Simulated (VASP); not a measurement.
## Sc3TlB: single point with PBEsol

Crystal: Sc3TlB.

```
CELL_PARAMETERS angstrom
4.63207 0.00000 0.00000
0.00000 4.63207 0.00000
0.00000 0.00000 4.63207
ATOMIC_POSITIONS crystal
Sc 0.00000 0.50000 0.50000
Sc 0.50000 0.00000 0.50000
Sc 0.50000 0.50000 0.00000
Tl 0.00000 0.00000 0.00000
B 0.50000 0.50000 0.50000
```

```yaml
Program: VASP 6.6.1
Task: single point
Functional: PBEsol
Potentials_or_basis: VASP PAW PBE potentials, release 64 (Sc_sv, Tl_d, B)
Cutoff: 520 eV
k_mesh: 8 × 8 × 8
Occupations: gaussian, width 0.1 eV
Spin: no spin polarisation
Dipole_correction: no
Further_INCAR_settings: ALGO = Fast; EDIFF = 1e-06; NBANDS = 32
```

```json
{
  "Pressure": "0.1 GPa"
}
```

Levels at points of the mesh, in eV from the Fermi level:
| k point | band 23 | band 24 | band 25 | band 26 | band 27 | band 28 |
| --- | --- | --- | --- | --- | --- | --- |
| (0.00, 0.00, 0.00) | 0.18 | 0.18 | 0.40 | 0.40 | 0.40 | 2.94 |
| (0.50, 0.00, 0.00) | -0.26 | -0.18 | -0.18 | 0.63 | 1.20 | 1.93 |
| (0.50, 0.50, 0.00) | -0.45 | -0.45 | -0.18 | 1.68 | 1.68 | 1.90 |
| (0.50, 0.50, 0.50) | -0.69 | -0.69 | -0.69 | 1.91 | 1.91 | 1.91 |

Wall time 2.9 min on 1 thread of Intel Xeon 6975P-C (shared host), peak memory 0.27 GiB.

Caveat: the PAW data sets were made with another functional, which shifts forces and pressure a little; spin-orbit coupling is left out, which moves the levels of the heavy elements.
